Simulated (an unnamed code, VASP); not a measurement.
# In11S16 (P-4m2) in two plane-wave programs, part 3 of 3

Wanted: the spread between two codes on one cell, functional and k mesh. Of the first pair: The structure shown is the start of the unnamed-code relaxation below; VASP solves that cell, so the two are compared at the walk's first step.

VASP 6.6.1 and the unnamed code.

So far. Step 3 (VASP: single point, PBEsol, start cell, pair 1): The run ends at a pressure of -1.07 GPa, with forces up to 0.097 eV/Å.

## Step 5: unnamed code: relaxation, PBEsol

This run makes the geometry at which the two programs are then compared. The cell compared in this pair holds 637.26 Å³, against 648.73 Å³ for the pair before.

The structure compared here is the end of the unnamed-code relaxation.

This is the run of step 2 again, met here at its other cell.

## Step 6: VASP: single point, PBEsol, relaxed cell, pair 2

The same cell, functional, mesh and smearing now go to VASP, with its own data sets.

Contents of INCAR:

```
SYSTEM = In11S16
PREC = Accurate
ENCUT = 500
EDIFF = 1E-06
NELM = 120
ISMEAR = -1
SIGMA = 0.05
LREAL = .FALSE.
ALGO = Normal
GGA = PS
NBANDS = 140
LORBIT = 11
LWAVE = .FALSE.
LCHARG = .FALSE.
ISIF = 2
LASPH = .TRUE.
GGA_COMPAT = .FALSE.
KPAR = 4
```

Contents of POSCAR:

```
In11S16
1.0
    7.6641597829      0.0000000000      0.0000000000
    0.0000000000      7.6641597829      0.0000000000
    0.0000000000      0.0000000000     10.8488878348
In S
11 16
Direct
    0.7471384567      0.5000000000      0.8654814604
    0.2688328740      0.0000000000      0.3777163034
    0.2528615433      0.5000000000      0.8654814604
    0.7311671260      0.0000000000      0.3777163034
    0.5000000000      0.2528615433      0.1345185396
    0.0000000000      0.7311671260      0.6222836966
    0.5000000000      0.7471384567      0.1345185396
    0.0000000000      0.2688328740      0.6222836966
    0.0000000000      0.0000000000      1.0000000000
    0.5000000000      0.0000000000      0.7447108467
    0.0000000000      0.5000000000      0.2552891533
    0.7357268601      0.0000000000      0.1308031468
    0.2408829333      0.5000000000      0.6328735205
    0.2642731399      0.0000000000      0.1308031468
    0.7591170667      0.5000000000      0.6328735205
    0.5000000000      0.7591170667      0.3671264795
    0.0000000000      0.2642731399      0.8691968532
    0.5000000000      0.2408829333      0.3671264795
    0.0000000000      0.7357268601      0.8691968532
    0.2633592711      0.5000000000      0.1117125102
    0.7748926190      0.0000000000      0.6184173445
    0.7366407289      0.5000000000      0.1117125102
    0.2251073810      0.0000000000      0.6184173445
    0.5000000000      0.7366407289      0.8882874898
    0.0000000000      0.2251073810      0.3815826555
    0.5000000000      0.2633592711      0.8882874898
    0.0000000000      0.7748926190      0.3815826555
```

Contents of KPOINTS:

```
Automatic mesh
0
Gamma
5 5 4
0 0 0
```

Potentials, in the order of the species: In_d and S (PBE family, release 64).

The run is started by

```
$ mpirun -np 4 vasp_std
```

The program printed:

```text
[banner, memory and clock lines left out]
running    4 mpi-ranks, on    1 nodes
[...]
[... a notice as in an earlier step ...]

 [... a notice as in an earlier step ...]

 LDA part: xc-table for (Slater+PW92), standard interpolation
 POSCAR, INCAR and KPOINTS ok, starting setup
[...]
entering main loop
       N       E                     dE             d eps       ncg     rms          rms(c)
DAV:   1     0.295023499256E+04    0.29502E+04   -0.97829E+04  5040   0.190E+03
DAV:   2     0.519566911019E+03   -0.24307E+04   -0.23768E+04  5040   0.536E+02
DAV:   3    -0.560728193214E+02   -0.57564E+03   -0.54365E+03  5792   0.245E+02
DAV:   4    -0.121617716116E+03   -0.65545E+02   -0.64352E+02  6528   0.784E+01
[...]
DAV:  15    -0.118198952267E+03    0.24964E-04   -0.11319E-04  7048   0.582E-02    0.113E-02
DAV:  16    -0.118198954027E+03   -0.17595E-05   -0.19318E-05  5480   0.144E-02    0.216E-02
DAV:  17    -0.118198954627E+03   -0.59988E-06   -0.94541E-07  3168   0.484E-03
   1 F= -.11819895E+03 E0= -.11818133E+03  d E =-.352570E-01
```

Hardware: 4 MPI ranks of Intel Xeon Platinum 8259CL at 2.50GHz (Skylake/Cascade Lake), shared host.

Parts of OUTCAR (step 6):

```text
  Total       -0.0212072     -0.0212072     -0.0702565      0.0000000      0.0000000     -0.0000000
  in kB       -0.0533186     -0.0533186     -0.1766374      0.0000000      0.0000000     -0.0000000
  external PRESSURE =      -0.0944249 kB  Pullay stress =       0.0000000 kB

 POSITION                                       TOTAL-FORCE (eV/Angst)
 -----------------------------------------------------------------------------------
      5.72619      3.83208      9.38951         0.001542      0.000000     -0.012808
      2.06038      0.00000      4.09780         0.015411      0.000000     -0.002024
      1.93797      3.83208      9.38951        -0.001542      0.000000     -0.012808
      5.60378      0.00000      4.09780        -0.015411      0.000000     -0.002024
      3.83208      1.93797      1.45938         0.000000     -0.001542      0.012808
      0.00000      5.60378      6.75109         0.000000     -0.015411      0.002024
      3.83208      5.72619      1.45938         0.000000      0.001542      0.012808
      0.00000      2.06038      6.75109         0.000000      0.015411      0.002024
      0.00000      0.00000      0.00000         0.000000      0.000000      0.000000
      3.83208      0.00000      8.07928         0.000000      0.000000     -0.001618
      0.00000      3.83208      2.76960         0.000000      0.000000      0.001618
      5.63873      0.00000      1.41907         0.011531      0.000000     -0.010421
      1.84617      3.83208      6.86597         0.006071      0.000000     -0.001333
      2.02543      0.00000      1.41907        -0.011531      0.000000     -0.010421
[...]
-----------------------------------------------------------------------------------
    total drift:                                0.000000      0.000000      0.000000

  FREE ENERGIE OF THE ION-ELECTRON SYSTEM (eV)
  ---------------------------------------------------
  free  energy   TOTEN  =      -118.1989546267 eV

  energy  without entropy=     -118.1636976178  energy(sigma->0) =     -118.18132612

[... 1 part as in an earlier step ...]

[... 2 further parts left out ...]
[key lines of the parts left out:]
E-fermi :   6.0424
```

The run ends at a pressure of -0.01 GPa, with forces up to 0.016 eV/Å.

## Step 7: Comparison

What differs besides the data sets and the points named for the pairs above, as far as they apply: the cutoff is 420 eV in the unnamed code and 500 eV in VASP; the unnamed code's pressure holds a Pulay correction, VASP's none. Total energies have different zeros and are not compared.

Compared:

```tsv
quantity	unnamed code	VASP	difference
pressure (GPa)	-0.01	-0.01	0.00
```

The largest component of a force difference here is 14 meV/Å.

## Step 8: Summary of results

* r.m.s. force difference (single point, PBEsol, start cell, pair 1): 4.9 meV/Å
* difference in pressure (single point, PBEsol, relaxed cell, pair 2): 8.0e-5 GPa

What this shows: The r.m.s. force difference is 4.9 meV/Å (single point, PBEsol, start cell, pair 1), within the 12 meV/Å picked in this series as the mark of a large difference. Such differences can come from data sets, numerical settings and the points named under the comparisons, not from the functional's error against experiment.

[Lines on the potential files, build, host, timing and source positions are cut from VASP's logs without a mark.]

[Logs are printed without paths, hosts, clocks, repeated set-up lines and the standing remarks that a program may print on its own settings, such as how far it seeks lower states.]

[Hosts, paths, dates, database ids (printed as entryN), source tags and the programs' standing remarks are cut or masked in the printed files.]

[VASP runs that did not converge can be left out without a line of their own.]
